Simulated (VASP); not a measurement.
# Si16C15F (a cell with a defect) in VASP: single point with PBE

Aim: the single point of Si16C15F (a cell with a defect) with PBE.

Everything below comes from runs of VASP 6.6.1. Logs are shortened: lines on timing, memory, paths and dates and some standing lists are left out, and cuts for length are marked.

### Step 1. The cell of the first run

The cell holds a defect, 32 atoms: a = 7.586 Å, b = 7.586 Å, c = 7.586 Å, α = 109.47°, β = 109.47°, γ = 109.47°.

### Step 2. Single point, PBE, collinear spin

File INCAR:

```
SYSTEM = Si16C15F
  ALGO = Normal
  EDIFF = 1E-6
  ENCUT = 520
  GGA = PE
  GGA_COMPAT = .False.
  ISIF = 2
  ISMEAR = -1
  ISPIN = 2
  LASPH = .True.
  LCHARG = .True.
  LELF = .True.
  LORBIT = 11
  LREAL = Auto
  LVHAR = .True.
  LWAVE = .False.
  MAGMOM = 0 0 0 0 0 0.03 0 0 0.03 0.03 0 0 0 0 0.02 0 0 0.02 -0.01 0.02 0 0 0 0 -0.01 -0.01 0.02 -0.01 -0.01 -0.01 -0.01 0.01
  NBANDS = 92
  NELECT = 129.0
  NELM = 200
  NUPDOWN = 1.0
  PREC = Accurate
  SIGMA = 0.01
```

File KPOINTS:

```
k-points
0
Gamma
  1 1 1
  0 0 0
```

File POSCAR:

```
Si16C15F
1.0
   -4.3797049987      4.3797049987     -4.3797049987
    4.3797049987      4.3797049987      4.3797049987
    4.3797049987     -4.3797049987     -4.3797049987
Si C F
16 15 1
Direct
    0.0014386497      0.0026116025      0.7505547450
   -0.0011496297      0.2501530649      0.5015687772
   -0.0011573571      0.5015403652      0.2501837286
    0.0014499697      0.7505423162      0.0026596266
    0.2485331933     -0.0024008830      0.4957657179
    0.2132504291      0.2487610148      0.2487735995
    0.2485415722      0.4957589029     -0.0023638886
    0.2536490626      0.7505939698      0.7506168889
    0.4998137961     -0.0374853090      0.2489576748
    0.4997783956      0.2489025550     -0.0375012608
    0.5010676471      0.5015159041      0.7478651999
    0.5010588210      0.7478339539      0.5015454663
    0.7466272447     -0.0023998584     -0.0023702985
    0.7524616328      0.2501310384      0.7479250091
    0.7802763229      0.5291953079      0.5292461937
    0.7524531260      0.7478836275      0.2501508254
   -0.0018710131     -0.0025905383     -0.0025646818
    0.0004612316      0.2494856560      0.7495676725
    0.0027472608      0.5008829473      0.5009158372
    0.0004532580      0.7495345320      0.2495095852
    0.2484369729     -0.0024762559      0.7474095374
    0.2501216128      0.2494318127      0.5008888132
    0.2501172875      0.5008745756      0.2494584801
    0.2484656945      0.7474318297     -0.0024226050
    0.5003829051     -0.0008401081      0.5009335218
    0.5003749850      0.5009008237     -0.0008172046
    0.5004243113      0.7495350409      0.7495640790
    0.7518008504     -0.0008017457      0.2495025972
    0.7517959122      0.2494708927     -0.0007702215
    0.7517243479      0.5007662358      0.7516233216
    0.7516917505      0.7515496567      0.5007712174
    0.5433235156      0.2910998807      0.2913920787
```

Potentials or basis: VASP PAW PBE potentials, release 64 (Si, C, F).

Run with:

```sh
cat potpaw_PBE.64/Si/POTCAR potpaw_PBE.64/C/POTCAR potpaw_PBE.64/F/POTCAR > POTCAR
mpirun -np 1 vasp_gam > vasp.out
```

OUTCAR:

```text
SYSTEM = Si16C15F
   EDIFF = 1E-6
   ENCUT = 520
   GGA = PE
   ISIF = 2
   ISMEAR = -1
   ISPIN = 2
   LASPH = .True.
   LORBIT = 11
   LREAL = Auto
   NELECT = 129.0
   NELM = 200
   NUPDOWN = 1.0
   PREC = Accurate

 ion  position               nearest neighbor table
   1  0.001  0.003  0.751-  18 1.88  17 1.89  21 1.89  31 1.90  15 2.94   7 3.05  14 3.08   2 3.08
                             6 3.10  10 3.10  12 3.10  16 3.10   5 3.11  13 3.11   4 3.12   8 3.12
   2  0.999  0.250  0.502-  18 1.88  19 1.89  28 1.90  22 1.91   6 2.90  14 3.05   7 3.07   1 3.08
                            15 3.09   8 3.10   9 3.10  11 3.11   5 3.11  16 3.11   3 3.11  13 3.12
   3  0.999  0.502  0.250-  20 1.88  19 1.89  29 1.90  23 1.91   6 2.90  16 3.05   5 3.07   4 3.08
                            15 3.09   8 3.10  10 3.10  12 3.11   7 3.11  14 3.11   2 3.11  13 3.12
   4  0.001  0.751  0.003-  20 1.88  17 1.89  24 1.89  30 1.90  15 2.94   5 3.05  16 3.08   3 3.08
                             6 3.10   9 3.10  11 3.10  14 3.10   7 3.11  13 3.11   1 3.12   8 3.12
   5  0.249  0.998  0.496-  20 1.88  22 1.89  25 1.89  21 1.91  10 2.90   4 3.05   3 3.07  16 3.07
                             9 3.10   6 3.10   8 3.11   1 3.11   2 3.11  12 3.11  11 3.12  14 3.12
   6  0.213  0.249  0.249-  17 1.83  23 1.84  22 1.84  32 2.31  13 2.89   3 2.90   2 2.90   7 3.10
                             5 3.10   1 3.10   4 3.10  12 3.10  11 3.10
   7  0.249  0.496  0.998-  18 1.88  23 1.89  26 1.89  24 1.91   9 2.90   1 3.05   2 3.07  14 3.07
                            10 3.10   6 3.10   8 3.11   4 3.11   3 3.11  11 3.11  12 3.12  16 3.12
   8  0.254  0.751  0.751-  27 1.88  21 1.89  24 1.89  19 1.90  15 2.94  13 3.05  12 3.08  11 3.08
                            10 3.10   9 3.10   3 3.10   2 3.10   7 3.11   5 3.11   1 3.12   4 3.12
   9  0.500  0.963  0.249-  24 1.83  25 1.84  28 1.84  32 2.30   7 2.90  12 2.90  16 2.90   5 3.10
[... 17 lines left out ...]
  19  0.003  0.501  0.501-  15 1.84   2 1.89   3 1.89   8 1.90
  20  0.000  0.750  0.250-   5 1.88   4 1.88  16 1.88   3 1.88
  21  0.248  0.998  0.747-  10 1.83   8 1.89   1 1.89   5 1.91
  22  0.250  0.249  0.501-   6 1.84   5 1.89  11 1.90   2 1.91
[... 8 lines left out ...]
  31  0.752  0.752  0.501-  15 1.84  16 1.89  12 1.89   1 1.90
  32  0.543  0.291  0.291-  15 1.80   9 2.30  10 2.30   6 2.31

  LATTYP: Found a body centered cubic cell.
 ALAT       =     8.7594099974

  Lattice vectors:

 A1 = (  -4.3797049987,   4.3797049987,  -4.3797049987)
 A2 = (   4.3797049987,   4.3797049987,   4.3797049987)
 A3 = (   4.3797049987,  -4.3797049987,  -4.3797049987)

Analysis of symmetry for initial positions (statically):
=====================================================================
 Subroutine PRICEL returns:
 Original cell was already a primitive cell.

 Routine SETGRP: Setting up the symmetry group for a
 body centered cubic supercell.

 Subroutine GETGRP returns: Found  1 space group operations
 (whereof  1 operations were pure point group operations)
 out of a pool of 48 trial point group operations.

The static configuration has the point symmetry C_1 .

Analysis of symmetry for dynamics (positions and initial velocities):
=====================================================================
 Subroutine PRICEL returns:
 Original cell was already a primitive cell.

 Routine SETGRP: Setting up the symmetry group for a
 body centered cubic supercell.

 Subroutine GETGRP returns: Found  1 space group operations
 (whereof  1 operations were pure point group operations)
 out of a pool of 48 trial point group operations.

The dynamic configuration has the point symmetry C_1 .

Analysis of structural, dynamic, and magnetic symmetry:
=====================================================================
 Subroutine PRICEL returns:
 Original cell was already a primitive cell.

 Routine SETGRP: Setting up the symmetry group for a
 body centered cubic supercell.

 Subroutine GETGRP returns: Found  1 space group operations
 (whereof  1 operations were pure point group operations)
 out of a pool of 48 trial point group operations.

The overall configuration has the point symmetry C_1 .

 Subroutine INISYM returns: Found  1 space group operations
 (whereof  1 operations are pure point group operations),
 and found     1 'primitive' translations

----------------------------------------------------------------------------------------

                                     Primitive cell

  volume of cell :     336.0428

  direct lattice vectors                    reciprocal lattice vectors
[... 115 lines left out ...]
   ISTART =      0    job   : 0-new  1-cont  2-samecut
   ICHARG =      2    charge: 1-file 2-atom 10-const
   ISPIN  =      2    spin polarized calculation?
   LNONCOLLINEAR =      F non collinear calculations
   LSORBIT =      F    spin-orbit coupling
   LASPH  =      T    aspherical Exc in radial PAW
   ENCUT  =  520.0 eV  38.22 Ry    6.18 a.u.  14.10 14.10 14.10*2*pi/ulx,y,z
   NELM   =    200;   NELMIN=  2; NELMDL= -5     # of ELM steps
   EDIFF  = 0.1E-05   stopping-criterion for ELM
   LREAL  =      T    real-space projection
   EDIFFG = 0.1E-04   stopping-criterion for IOM
   NSW    =      0    number of steps for IOM
   IBRION =     -1    ionic relax: 0-MD 1-quasi-New 2-CG
   NFREE  =      0    steps in history (QN), initial steepest desc. (CG)
   ISIF   =      2    stress and relaxation
   ISYM   =      2    0-nonsym 1-usesym 2-fastsym
   POTIM  = 0.5000    time-step for ionic-motion
   TEBEG  =    0.0;   TEEND  =   0.0 temperature during run
   PSTRESS=    0.0 pullay stress
   NELECT =     129.0000    total number of electrons
   NUPDOWN=       1.0000    fix difference up-down
   EMIN   =  10.00;   EMAX   =-10.00  energy-range for DOS
   EFERMI =   0.00;   METHOD = LEGACY
   ISMEAR =    -1;   SIGMA  =   0.01  broadening in eV -4-tet -1-fermi 0-gaus
   EFERMI_NEDOS =   21; number of points for ismear=-14 and -15
   IALGO  =     38    algorithm
   IMIX   =      4    mixing-type and parameters
     AMIX     =   0.40;   BMIX     =  1.00
     AMIX_MAG =   1.60;   BMIX_MAG =  1.00
  volume/ion in A,a.u.               =      10.50        70.87
  Fermi-wavevector in a.u.,A,eV,Ry     =   1.189798  2.248392 19.260668  1.415619
  Thomas-Fermi vector in A             =   2.325897
   LORBIT       =     11    0 simple, 1 ext, 2 COOP (PROOUT), +10 PAW based schemes
   GGA     = PE    functional components
   LHFCALC =     F    Hartree Fock is set to
   AEXX    =    0.0000 exact exchange contribution
   IVDW    =     0    specifies the selected vdW correction
   LEPSILON=     F    determine dielectric tensor
   LRPA    =     F    only Hartree local field effects (RPA)
 spin polarized calculation
  energy-cutoff  :      520.00
  volume of cell :      336.04
 maximum number of plane-waves:      4475
   NGX = 29   NGY = 29   NGZ = 29

 number of electron     128.9999990 magnetization       0.9999962

 Free energy of the ion-electron system (eV)
  ---------------------------------------------------
  ext. energy  EPLUGINS =         0.00000000
  ---------------------------------------------------
  free energy    TOTEN  =      -249.05689142 eV

  energy without entropy =     -249.05689142  energy(sigma->0) =     -249.05689142

 E-fermi :   7.9455     XC(G=0): -11.1812

 val. band max:        7.9119823507   @ k =   0.0000   0.0000   0.0000
 cond. band min:       8.2706767150   @ k =   0.0000   0.0000   0.0000
 fundamental gap:      0.3586943643
 Fermi energy:         8.1989185917

 spin component 1

 k-point     1 :       0.0000    0.0000    0.0000
  band No.  band energies     occupation
      1     -18.2176      1.00000
      2      -7.2406      1.00000
      3      -4.6690      1.00000
      4      -4.6577      1.00000
      5      -4.6575      1.00000
      6      -4.4053      1.00000
[... 68 lines left out ...]
     75      13.3035      0.00000
     76      13.3255      0.00000
 Fermi energy:         7.9455085615

 spin component 2

 k-point     1 :       0.0000    0.0000    0.0000
  band No.  band energies     occupation
      1     -18.1878      1.00000
      2      -7.1971      1.00000
      3      -4.6185      1.00000
      4      -4.6038      1.00000
      5      -4.6036      1.00000
      6      -4.3859      1.00000
[... 68 lines left out ...]
     75      13.3894      0.00000
     76      13.4167      0.00000
 [bands above 76 left out]

------------------------ aborting loop because EDIFF is reached ----------------------------------------

  FORCE on cell =-STRESS in cart. coord.  units (eV):
  Direction    XX          YY          ZZ          XY          YZ          ZX
  --------------------------------------------------------------------------------------
  -------------------------------------------------------------------------------------
  Total      -14.7050962    -14.6802716    -14.6752122      0.3221097     -0.3912350     -0.3317470
  in kB      -70.1106325    -69.9922743    -69.9681519      1.5357475     -1.8653215     -1.5816961
  external PRESSURE =     -70.0236862 kB  Pullay stress =       0.0000000 kB

 VOLUME and BASIS-vectors are now :
 -----------------------------------------------------------------------------
  energy-cutoff  :      520.00
  volume of cell :      336.04
      direct lattice vectors                 reciprocal lattice vectors
    -4.379704999  4.379704999 -4.379704999     0.000000000  0.114162940 -0.114162940
     4.379704999  4.379704999  4.379704999     0.114162940  0.114162940  0.000000000
     4.379704999 -4.379704999 -4.379704999     0.114162940  0.000000000 -0.114162940

 POSITION                                       TOTAL-FORCE (eV/Angst)
 -----------------------------------------------------------------------------------
      3.29235     -3.26947     -3.28207        -0.181016     -0.181837     -0.094554
     -1.08235      3.27354     -5.47580        -0.094822      0.169527      0.188284
     -1.08231      5.47550     -3.27377        -0.094711     -0.188775     -0.169797
      3.29245      3.28186      3.26916        -0.181713      0.095102      0.181549
      5.45200      3.28638      1.10938         0.147831      0.186209     -0.148855
      1.24508      0.93392     -0.93403         0.831578     -0.657569      0.655640
[... 24 lines left out ...]
      2.19261      4.39052     -2.19385        -0.072070     -0.061936      0.069116
      0.17155      2.37832     -2.38088        -0.288094     -0.298440      0.303606
 -----------------------------------------------------------------------------------
    total drift:                               -0.001256      0.027510     -0.022532

  FREE ENERGIE OF THE ION-ELECTRON SYSTEM (eV)
  ---------------------------------------------------
  free  energy   TOTEN  =      -249.0568914249 eV

  energy  without entropy=     -249.0568914249  energy(sigma->0) =     -249.05689142

 total charge

# of ion       s       p       d       tot
------------------------------------------
    1        0.694   0.953   0.000   1.648
    2        0.695   0.946   0.000   1.641
    3        0.695   0.946   0.000   1.641
    4        0.694   0.953   0.000   1.648
    5        0.694   0.948   0.000   1.642
    6        0.740   0.912   0.000   1.652
[... 24 lines left out ...]
   31        0.820   1.720   0.000   2.540
   32        1.750   4.358   0.000   6.108
--------------------------------------------------
tot         25.380  45.080   0.000  70.460

 magnetization (x)

# of ion       s       p       d       tot
------------------------------------------
    1       -0.000   0.005   0.000   0.005
    2       -0.000   0.005   0.000   0.005
    3       -0.000   0.005   0.000   0.005
    4       -0.000   0.005   0.000   0.005
    5       -0.000   0.004   0.000   0.004
    6        0.004   0.047   0.000   0.051
[... 24 lines left out ...]
   31       -0.001  -0.005   0.000  -0.006
   32        0.013  -0.003   0.000   0.010
--------------------------------------------------
tot          0.060   0.172   0.000   0.232
```

It took 3.1 min on 1 thread of Intel Xeon 8481C, shared host; peak memory 0.54 GiB.

What came out:

* Free energy: -249.0569 eV
* Largest force: 1.247 eV/Å
* Net moment: 1.00 μB per cell
* Site moments: Si +0.01, +0.00, +0.05, +0.03 (each value once); C -0.00, +0.01, -0.01 (each value once); F +0.01 μB
* Valence electrons inside the program's atomic spheres: Si 1.65, 1.64, 1.63 (each value once); C 2.53, 2.55, 2.54 (each value once); F 6.11

Forces on the atoms (eV/Å):
```
Si  -0.181 -0.182 -0.095
Si  -0.095  0.170  0.188
Si  -0.095 -0.189 -0.170
Si  -0.182  0.095  0.182
Si   0.148  0.186 -0.149
Si   0.832 -0.658  0.656
Si   0.148  0.149 -0.185
Si   0.099 -0.181  0.180
Si  -0.650 -0.649 -0.821
Si  -0.652  0.823  0.649
Si  -0.184 -0.097 -0.172
Si  -0.184  0.173  0.097
Si   0.192  0.147 -0.147
Si   0.169 -0.096  0.187
Si   0.548  0.542 -0.542
Si   0.170 -0.186  0.096
C   -0.138  0.282 -0.281
C    0.058  0.073 -0.043
C   -0.071 -0.075  0.076
C    0.058  0.041 -0.075
C    0.282 -0.142 -0.274
C   -0.233  0.134 -0.025
C   -0.233  0.026 -0.134
C    0.280  0.273  0.142
C    0.017  0.128  0.215
C    0.018 -0.217 -0.129
C    0.027  0.074 -0.076
C    0.140  0.013  0.226
C    0.142 -0.228 -0.013
C   -0.071 -0.070  0.064
C   -0.072 -0.062  0.069
F   -0.288 -0.298  0.304
```

Caveat: the k points lie up to 1.01 Å⁻¹ apart, too coarse for converged energies, forces and pressures; the cell carries a net charge on a neutralising background, which shifts energy and pressure; the cell is charged against a uniform background, so pressure and absolute levels hang on convention; the total moment is fixed, so each spin has its own Fermi level and the state may be an excited one.
